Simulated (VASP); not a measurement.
# SrAl2H2 (P-3m1) in VASP: a series of runs

Runs on SrAl2H2. Level: PBEsol. Tasks: single point.

Everything below comes from runs of VASP 6.6.1. Logs are shortened: lines on timing, memory, paths and dates and some standing lists are left out, and cuts for length are marked.

## Step 1: The cell of the first run

The structure is trigonal, space group P-3m1 (No. 164). Conventional cell: a = 4.163 Å, b = 4.163 Å, c = 4.344 Å, α = 90.00°, β = 90.00°, γ = 120.00°. Within 3.2 Å of Sr (site symmetry -3m) lie 6 H at 2.44 Å and 6 Al at 3.12 Å. Within 2.1 Å of Al (site symmetry 3m) lie 1 H at 1.57 Å. H (site symmetry 3m) has 1 Al at 1.57 Å within 2.1 Å.

## Step 2: Single point, PBEsol (strain -0.080 along x and y, -0.080 along z)

Input file INCAR:

```
SYSTEM = SrAl2H2
PREC = Accurate
ENCUT = 520
EDIFF = 1E-6
ISMEAR = 0
SIGMA = 0.15
LREAL = .FALSE.
LASPH = .TRUE.
NELM = 80
ALGO = Normal
ISIF = 2
LWAVE = .FALSE.
LCHARG = .FALSE.
GGA = PS
NBANDS = 17
```

Input file KPOINTS:

```
regular mesh
0
G
  12 12 10
  0 0 0
```

Input file POSCAR:

```
SrAl2H2
1.0
    4.1632741038      0.0000000000      0.0000000000
   -2.0816370519      3.6055011368      0.0000000000
    0.0000000000      0.0000000000      4.3436880000
Sr Al H
1 2 2
Direct
    0.0000000000      0.0000000000      0.0000000000
    0.3333333333      0.6666666667      0.4589000000
    0.6666666667      0.3333333333      0.5411000000
    0.3333333333      0.6666666667      0.0976000000
    0.6666666667      0.3333333333      0.9024000000
```

Potentials or basis: VASP PAW PBE potentials, release 64 (Sr_sv, Al, H).

Run with:

```
$ cat potpaw_PBE.64/Sr_sv/POTCAR potpaw_PBE.64/Al/POTCAR potpaw_PBE.64/H/POTCAR > POTCAR
$ mpirun -np 1 vasp_std > vasp.out
```

OUTCAR:

```text
SYSTEM = SrAl2H2
   PREC = Accurate
   ENCUT = 520
   EDIFF = 1E-6
   ISMEAR = 0
   LREAL = .FALSE.
   LASPH = .TRUE.
   NELM = 80
   ISIF = 2
   GGA = PS

 ion  position               nearest neighbor table
   1  0.000  0.000  0.000-   4 2.44   5 2.44   4 2.44   5 2.44   5 2.44   4 2.44   2 3.12   3 3.12
                             2 3.12   3 3.12   2 3.12   3 3.12   3 3.36   2 3.36   2 3.36   3 3.36
   2  0.333  0.667  0.459-   4 1.57   3 2.43   3 2.43   3 2.43   1 3.12   1 3.12   1 3.12   1 3.36
                             1 3.36   1 3.36
   3  0.667  0.333  0.541-   5 1.57   2 2.43   2 2.43   2 2.43   1 3.12   1 3.12   1 3.12   1 3.36
                             1 3.36   1 3.36
   4  0.333  0.667  0.098-   2 1.57   1 2.44   1 2.44   1 2.44
   5  0.667  0.333  0.902-   3 1.57   1 2.44   1 2.44   1 2.44

  LATTYP: Found a hexagonal cell.
 ALAT       =     4.1632741038
 C/A-ratio  =     1.0433346188

  Lattice vectors:

 A1 = (   4.1632741038,   0.0000000000,   0.0000000000)
 A2 = (  -2.0816370519,   3.6055011368,   0.0000000000)
 A3 = (   0.0000000000,   0.0000000000,   4.3436880000)

Analysis of symmetry for initial positions (statically):
=====================================================================
 Subroutine PRICEL returns:
 Original cell was already a primitive cell.

 Routine SETGRP: Setting up the symmetry group for a
 hexagonal supercell.

 Subroutine GETGRP returns: Found 12 space group operations
 (whereof 12 operations were pure point group operations)
 out of a pool of 24 trial point group operations.

The static configuration has the point symmetry D_3d.

Analysis of symmetry for dynamics (positions and initial velocities):
=====================================================================
 Subroutine PRICEL returns:
 Original cell was already a primitive cell.

 Routine SETGRP: Setting up the symmetry group for a
 hexagonal supercell.

 Subroutine GETGRP returns: Found 12 space group operations
 (whereof 12 operations were pure point group operations)
 out of a pool of 24 trial point group operations.

The dynamic configuration has the point symmetry D_3d.

 Subroutine INISYM returns: Found 12 space group operations
 (whereof 12 operations are pure point group operations),
 and found     1 'primitive' translations

----------------------------------------------------------------------------------------

                                     Primitive cell

  volume of cell :      65.2018

  direct lattice vectors                    reciprocal lattice vectors
     4.163274104  0.000000000  0.000000000     0.240195571  0.138676977  0.000000000
    -2.081637052  3.605501137  0.000000000     0.000000000  0.277353955  0.000000000
     0.000000000  0.000000000  4.343688000     0.000000000  0.000000000  0.230219113

  length of vectors
     4.163274104  4.163274104  4.343688000     0.277353955  0.277353955  0.230219113

  position of ions in fractional coordinates (direct lattice)
     0.000000000  0.000000000  0.000000000
     0.333333333  0.666666667  0.458900000
     0.666666667  0.333333333  0.541100000
     0.333333333  0.666666667  0.097600000
     0.666666667  0.333333333  0.902400000

  ion indices of the primitive-cell ions
   primitive index   ion index
                 1           1
                 2           2
                 3           3
                 4           4
                 5           5

----------------------------------------------------------------------------------------

 KPOINTS: regular mesh

Automatic generation of k-mesh.
 Grid dimensions read from file:
 generate k-points for:   12   12   10

 Generating k-lattice:

  Cartesian coordinates                     Fractional coordinates (reciprocal lattice)
     0.020016298  0.011556415  0.000000000     0.083333333  0.000000000  0.000000000
     0.000000000  0.023112830  0.000000000     0.000000000  0.083333333  0.000000000
     0.000000000  0.000000000  0.023021911     0.000000000  0.000000000  0.100000000

  Length of vectors
     0.023112830  0.023112830  0.023021911

  Shift w.r.t. Gamma in fractional coordinates (k-lattice)
     0.000000000  0.000000000  0.000000000

 Subroutine IBZKPT returns following result:
 ===========================================

 Found    162 irreducible k-points:

 Following reciprocal coordinates:
            Coordinates               Weight
  0.000000  0.000000  0.000000      1.000000
  0.083333 -0.000000  0.000000      6.000000
  0.166667 -0.000000  0.000000      6.000000
  0.250000 -0.000000  0.000000      6.000000
  0.333333 -0.000000  0.000000      6.000000
  0.416667 -0.000000  0.000000      6.000000
[... 16 lines left out ...]
  0.166667 -0.000000  0.100000      6.000000
  0.000000  0.166667  0.100000      6.000000
 [... further k-points ...]
   k-points           NKPTS =    162   k-points in BZ     NKDIM =    162   number of bands    NBANDS=     17
   number of dos      NEDOS =    301   number of ions     NIONS =      5
   total plane-waves  NPLWV =  32768
   dimension x,y,z NGX =    32 NGY =   32 NGZ =   32
   dimension x,y,z NGXF=    64 NGYF=   64 NGZF=   64
   ions per type =               1   2   2
   NGX,Y,Z   is equivalent  to a cutoff of  12.78, 12.78, 12.25 a.u.
   NGXF,Y,Z  is equivalent  to a cutoff of  25.56, 25.56, 24.49 a.u.
 SYSTEM =  SrAl2H2
   PREC   = accura    normal or accurate (medium, high low for compatibility)
   ISTART =      0    job   : 0-new  1-cont  2-samecut
   ICHARG =      2    charge: 1-file 2-atom 10-const
   ISPIN  =      1    spin polarized calculation?
   LNONCOLLINEAR =      F non collinear calculations
   LSORBIT =      F    spin-orbit coupling
   LASPH  =      T    aspherical Exc in radial PAW
   ENCUT  =  520.0 eV  38.22 Ry    6.18 a.u.   7.74  7.74  8.08*2*pi/ulx,y,z
   NELM   =     80;   NELMIN=  2; NELMDL= -5     # of ELM steps
   EDIFF  = 0.1E-05   stopping-criterion for ELM
   LREAL  =      F    real-space projection
[... 7 lines left out ...]
   TEBEG  =    0.0;   TEEND  =   0.0 temperature during run
   PSTRESS=    0.0 pullay stress
   NELECT =      18.0000    total number of electrons
   NUPDOWN=      -1.0000    fix difference up-down
   EMIN   =  10.00;   EMAX   =-10.00  energy-range for DOS
   EFERMI =   0.00;   METHOD = LEGACY
   ISMEAR =     0;   SIGMA  =   0.15  broadening in eV -4-tet -1-fermi 0-gaus
   EFERMI_NEDOS =   21; number of points for ismear=-14 and -15
   IALGO  =     38    algorithm
   IMIX   =      4    mixing-type and parameters
     AMIX     =   0.40;   BMIX     =  1.00
     AMIX_MAG =   1.60;   BMIX_MAG =  1.00
  volume/ion in A,a.u.               =      13.04        88.00
  Fermi-wavevector in a.u.,A,eV,Ry     =   1.065972  2.014396 15.460258  1.136297
  Thomas-Fermi vector in A             =   2.201541
   LORBIT       =      0    0 simple, 1 ext, 2 COOP (PROOUT), +10 PAW based schemes
   GGA     = PS    functional components
   LHFCALC =     F    Hartree Fock is set to
   AEXX    =    0.0000 exact exchange contribution
   IVDW    =     0    specifies the selected vdW correction
   LEPSILON=     F    determine dielectric tensor
   LRPA    =     F    only Hartree local field effects (RPA)
 non-spin polarized calculation
 Gauss-broadening in eV      SIGMA  =   0.15
  energy-cutoff  :      520.00
  volume of cell :       65.20
 maximum number of plane-waves:      1774
 NGX is ok and might be reduce to    32
   NGX = 15   NGY = 15   NGZ = 17

 number of electron      17.9999999 magnetization

 Free energy of the ion-electron system (eV)
  ---------------------------------------------------
  ext. energy  EPLUGINS =         0.00000000
  ---------------------------------------------------
  free energy    TOTEN  =       -17.31307907 eV

  energy without entropy =      -17.30965088  energy(sigma->0) =      -17.31136498

 E-fermi :   5.5224     XC(G=0): -10.1686

 val. band max:        5.4991787611   @ k =   0.4167   0.0833   0.0000
 cond. band min:       5.5379045351   @ k =   0.0000   0.0000   0.3000
 fundamental gap:      0.0387257739
 Fermi energy:         5.5224298640

 k-point     1 :       0.0000    0.0000    0.0000
  band No.  band energies     occupation
      1     -29.1974      2.00000
      2     -11.3767      2.00000
      3     -11.2799      2.00000
      4     -11.2799      2.00000
      5      -4.1750      2.00000
      6       1.3130      2.00000
[... 9 lines left out ...]
     16      10.9785      0.00000
     17      10.9785      0.00000

 k-point     2 :       0.0833   -0.0000    0.0000
  band No.  band energies     occupation
      1     -29.1960      2.00000
      2     -11.3728      2.00000
      3     -11.3113      2.00000
      4     -11.2848      2.00000
      5      -4.0717      2.00000
      6       1.1390      2.00000
[... 9 lines left out ...]
     16      10.9350      0.00000
     17      11.1823      0.00000

 k-point     3 :       0.1667   -0.0000    0.0000
  band No.  band energies     occupation
      1     -29.1921      2.00000
      2     -11.3951      2.00000
      3     -11.3617      2.00000
      4     -11.2983      2.00000
      5      -3.7760      2.00000
      6       0.7064      2.00000
[... 9 lines left out ...]
     16      11.1192      0.00000
     17      11.7731      0.00000

 k-point     4 :       0.2500   -0.0000    0.0000
  band No.  band energies     occupation
      1     -29.1867      2.00000
      2     -11.5038      2.00000
      3     -11.3469      2.00000
      4     -11.3166      2.00000
      5      -3.3243      2.00000
      6       0.1678      2.00000
[... 9 lines left out ...]
     16      11.7369      0.00000
     17      12.6419      0.00000
[... 343 lines left out ...]
      1     -29.1954      2.00000
      2     -11.3926      2.00000
      3     -11.3095      2.00000
      4     -11.2834      2.00000
      5      -3.9805      2.00000
      6       0.8093      2.00000
[... 9 lines left out ...]
     16      10.6472      0.00000
     17      11.3088      0.00000

 k-point    23 :       0.1667   -0.0000    0.1000
  band No.  band energies     occupation
      1     -29.1915      2.00000
      2     -11.3986      2.00000
      3     -11.3745      2.00000
      4     -11.2969      2.00000
      5      -3.6867      2.00000
      6       0.5190      2.00000
[... 9 lines left out ...]
     16      11.0832      0.00000
     17      11.4288      0.00000

 k-point    24 :       0.0000    0.1667    0.1000
  band No.  band energies     occupation
      1     -29.1915      2.00000
      2     -11.3939      2.00000
      3     -11.3791      2.00000
      4     -11.2968      2.00000
      5      -3.6937      2.00000
      6       0.6003      2.00000
[... 9 lines left out ...]
     16      11.1550      0.00000
     17      11.7320      0.00000

 [... further k-points ...]

------------------------ aborting loop because EDIFF is reached ----------------------------------------

  FORCE on cell =-STRESS in cart. coord.  units (eV):
  Direction    XX          YY          ZZ          XY          YZ          ZX
  --------------------------------------------------------------------------------------
  -------------------------------------------------------------------------------------
  Total        7.8675933      7.8675933      7.8817983      0.0000000      0.0000000      0.0000000
  in kB      193.3273142    193.3273142    193.6763684      0.0000000      0.0000000      0.0000000
  external PRESSURE =     193.4436656 kB  Pullay stress =       0.0000000 kB

 VOLUME and BASIS-vectors are now :
 -----------------------------------------------------------------------------
  energy-cutoff  :      520.00
  volume of cell :       65.20
      direct lattice vectors                 reciprocal lattice vectors
     4.163274104  0.000000000  0.000000000     0.240195571  0.138676977  0.000000000
    -2.081637052  3.605501137  0.000000000     0.000000000  0.277353955  0.000000000
     0.000000000  0.000000000  4.343688000     0.000000000  0.000000000  0.230219113

 POSITION                                       TOTAL-FORCE (eV/Angst)
 -----------------------------------------------------------------------------------
      0.00000      0.00000      0.00000         0.000000      0.000000      0.000000
     -0.00000      2.40367      1.99332        -0.000000      0.000000      1.123029
      2.08164      1.20183      2.35037         0.000000     -0.000000     -1.123029
     -0.00000      2.40367      0.42394         0.000000      0.000000     -1.314367
      2.08164      1.20183      3.91974        -0.000000     -0.000000      1.314367
 -----------------------------------------------------------------------------------
    total drift:                                0.000000     -0.000000      0.000000

  FREE ENERGIE OF THE ION-ELECTRON SYSTEM (eV)
  ---------------------------------------------------
  free  energy   TOTEN  =       -17.3130790700 eV

  energy  without entropy=      -17.3096508809  energy(sigma->0) =      -17.31136498
```

Run time: 1.8 min. Hardware: 1 thread of Intel Xeon Platinum 8488C (Sapphire Rapids), shared host; peak memory 0.31 GiB.

Results:

```
Free energy            : -17.3131 eV
Pressure               : 19.3 GPa
Largest force          : 1.314 eV/Å
Band gap on the k mesh : zero (bands 9 and 10 overlap by 1.24 eV)
```

Forces on the atoms (eV/Å):
```
Sr   0.000  0.000  0.000
Al   0.000  0.000  1.123
Al   0.000  0.000 -1.123
H    0.000  0.000 -1.314
H    0.000  0.000  1.314
```

Levels at points of the mesh, in eV from the Fermi level:
| k point | band 6 | band 7 | band 8 | band 9 | band 10 | band 11 | band 12 | band 13 |
| --- | --- | --- | --- | --- | --- | --- | --- | --- |
| (0.00, 0.00, 0.00) | -4.21 | -3.67 | -0.59 | -0.59 | 0.72 | 3.39 | 3.39 | 4.42 |
| (0.50, 0.00, 0.00) | -6.98 | -3.17 | -1.65 | -0.79 | -0.46 | 2.99 | 3.03 | 3.25 |
| (0.00, 0.00, 0.50) | -7.65 | -2.38 | 0.78 | 0.78 | 1.16 | 1.16 | 1.84 | 1.84 |
| (0.50, 0.00, 0.50) | -5.72 | -4.62 | -3.74 | -1.48 | 2.01 | 3.64 | 4.59 | 5.66 |

Caveat: the cell differs from its parent crystal (strain -0.080 along x and y, -0.080 along z); the cell stands under pressure; the PAW data sets were made with another functional, which shifts forces and pressure a little.

## Step 3: Single point, PBEsol (strain -0.080 along x and y, -0.040 along z)

Input file INCAR:

```
PREC     = Accurate       # precision mode
ENCUT    = 520            # plane-wave cutoff, eV
EDIFF    = 1E-6           # SCF threshold, eV
ISMEAR   = 0              # smearing method
SIGMA    = 0.15           # smearing width, eV
LREAL    = F              # projectors in reciprocal space
LASPH    = T              # aspherical terms in the spheres
NELM     = 80             # most SCF steps
ALGO     = Normal         # electronic algorithm
ISIF     = 2              # what is computed and relaxed
LWAVE    = F              # write WAVECAR
LCHARG   = F              # write CHGCAR
GGA      = PS             # functional
NBANDS   = 17             # bands
```

Input file KPOINTS:

```
regular mesh
0
Gamma
  12 12 10
```

Changes to POSCAR since step 2:

```diff
@@ -4,3 +4,3 @@
    -2.0816370519      3.6055011368      0.0000000000
-    0.0000000000      0.0000000000      4.3436880000
+    0.0000000000      0.0000000000      4.5325440000
 Sr Al H
```

Potentials or basis: VASP PAW PBE potentials, release 64 (Sr_sv, Al, H).

Run with:

```
$ cat potpaw_PBE.64/Sr_sv/POTCAR potpaw_PBE.64/Al/POTCAR potpaw_PBE.64/H/POTCAR > POTCAR
$ mpirun -np 1 vasp_std > vasp.out
```

OUTCAR:

```text
PREC = Accurate
   ENCUT = 520
   EDIFF = 1E-6
   ISMEAR = 0
   LREAL = F
   LASPH = T
   NELM = 80
   ISIF = 2
   GGA = PS

 ion  position               nearest neighbor table
   1  0.000  0.000  0.000-   4 2.44   5 2.44   4 2.44   5 2.44   5 2.44   4 2.44   2 3.18   3 3.18
                             2 3.18   3 3.18   2 3.18   3 3.18   3 3.43   2 3.43   2 3.43   3 3.43
   2  0.333  0.667  0.459-   4 1.64   3 2.43   3 2.43   3 2.43   1 3.18   1 3.18   1 3.18   1 3.43
                             1 3.43   1 3.43
[... 690 lines left out ...]
  -------------------------------------------------------------------------------------
  Total        7.3167583      7.3167583      4.1060049      0.0000000      0.0000000      0.0000000
  in kB      172.3005330    172.3005330     96.6912936      0.0000000      0.0000000      0.0000000
  external PRESSURE =     147.0974532 kB  Pullay stress =       0.0000000 kB

 VOLUME and BASIS-vectors are now :
 -----------------------------------------------------------------------------
  energy-cutoff  :      520.00
  volume of cell :       68.04
      direct lattice vectors                 reciprocal lattice vectors
     4.163274104  0.000000000  0.000000000     0.240195571  0.138676977  0.000000000
    -2.081637052  3.605501137  0.000000000     0.000000000  0.277353955  0.000000000
     0.000000000  0.000000000  4.532544000     0.000000000  0.000000000  0.220626650

 POSITION                                       TOTAL-FORCE (eV/Angst)
 -----------------------------------------------------------------------------------
      0.00000      0.00000      0.00000        -0.000000      0.000000      0.000000
     -0.00000      2.40367      2.07998        -0.000000     -0.000000      0.409160
      2.08164      1.20183      2.45256         0.000000      0.000000     -0.409160
     -0.00000      2.40367      0.44238        -0.000000      0.000000     -0.552278
      2.08164      1.20183      4.09017         0.000000      0.000000      0.552278
 -----------------------------------------------------------------------------------
    total drift:                                0.000000     -0.000000      0.000000

  FREE ENERGIE OF THE ION-ELECTRON SYSTEM (eV)
  ---------------------------------------------------
  free  energy   TOTEN  =       -17.5672207591 eV

  energy  without entropy=      -17.5624093717  energy(sigma->0) =      -17.56481507
```

OSZICAR:

```text
N       E                     dE             d eps       ncg     rms          rms(c)
DAV:   1     0.465316091531E+02    0.46532E+02   -0.79466E+03  5508   0.941E+02
DAV:   2    -0.154891096533E+02   -0.62021E+02   -0.59743E+02  7133   0.169E+02
DAV:   3    -0.181850872161E+02   -0.26960E+01   -0.26832E+01  8529   0.292E+01
DAV:   4    -0.182406183105E+02   -0.55531E-01   -0.55508E-01  7550   0.383E+00
DAV:   5    -0.182415420538E+02   -0.92374E-03   -0.92369E-03  8237   0.448E-01    0.206E+01
DAV:   6    -0.177248896202E+02    0.51665E+00   -0.28497E-01  6701   0.330E+00    0.122E+01
DAV:   7    -0.175732620574E+02    0.15163E+00   -0.60947E-01  6935   0.461E+00    0.263E+00
DAV:   8    -0.175780347385E+02   -0.47727E-02   -0.72590E-02  6628   0.148E+00    0.298E+00
DAV:   9    -0.175789231049E+02   -0.88837E-03   -0.22584E-03  8029   0.252E-01    0.281E+00
DAV:  10    -0.175763004790E+02    0.26226E-02   -0.19677E-02  7605   0.947E-01    0.263E+00
DAV:  11    -0.175744253493E+02    0.18751E-02   -0.25943E-02  7091   0.998E-01    0.680E+00
DAV:  12    -0.175681709127E+02    0.62544E-02   -0.12123E-02  6191   0.829E-01    0.262E+00
DAV:  13    -0.175672309866E+02    0.93993E-03   -0.61098E-03  8819   0.452E-01    0.621E-01
DAV:  14    -0.175672589557E+02   -0.27969E-04   -0.14634E-04  6407   0.922E-02    0.624E-01
DAV:  15    -0.175672197821E+02    0.39174E-04   -0.11651E-04  6682   0.776E-02    0.106E-01
DAV:  16    -0.175672222736E+02   -0.24915E-05   -0.44066E-05  8768   0.386E-02    0.911E-02
DAV:  17    -0.175672205219E+02    0.17517E-05   -0.47915E-06  7177   0.165E-02    0.431E-02
DAV:  18    -0.175672207591E+02   -0.23720E-06   -0.21291E-06  6626   0.762E-03
   1 F= -.17567221E+02 E0= -.17564815E+02  d E =-.481139E-02
```

Run time: 2.4 min. Hardware: 1 thread of Intel Xeon Platinum 8488C (Sapphire Rapids), shared host; peak memory 0.33 GiB.

Results:

```yaml
Free_energy: -17.5672 eV
Pressure: 14.7 GPa
Largest_force: 0.552 eV/Å
Band_gap_on_the_k_mesh: zero (bands 9 and 10 overlap by 1.32 eV)
```

Forces in eV/Å, atoms in the order of the input:
```
Sr   0.000  0.000  0.000
Al   0.000  0.000  0.409
Al   0.000  0.000 -0.409
H    0.000  0.000 -0.552
H    0.000  0.000  0.552
```

Caveat: the cell differs from its parent crystal (strain -0.080 along x and y, -0.040 along z); the stress differs along the axes, from 10 to 17 GPa; the PAW data sets were made with another functional, which shifts forces and pressure a little.

(Part 1 of 2 ends here.)

The gap in the log of VASP goes by the Fermi energy; the results here count the filled bands.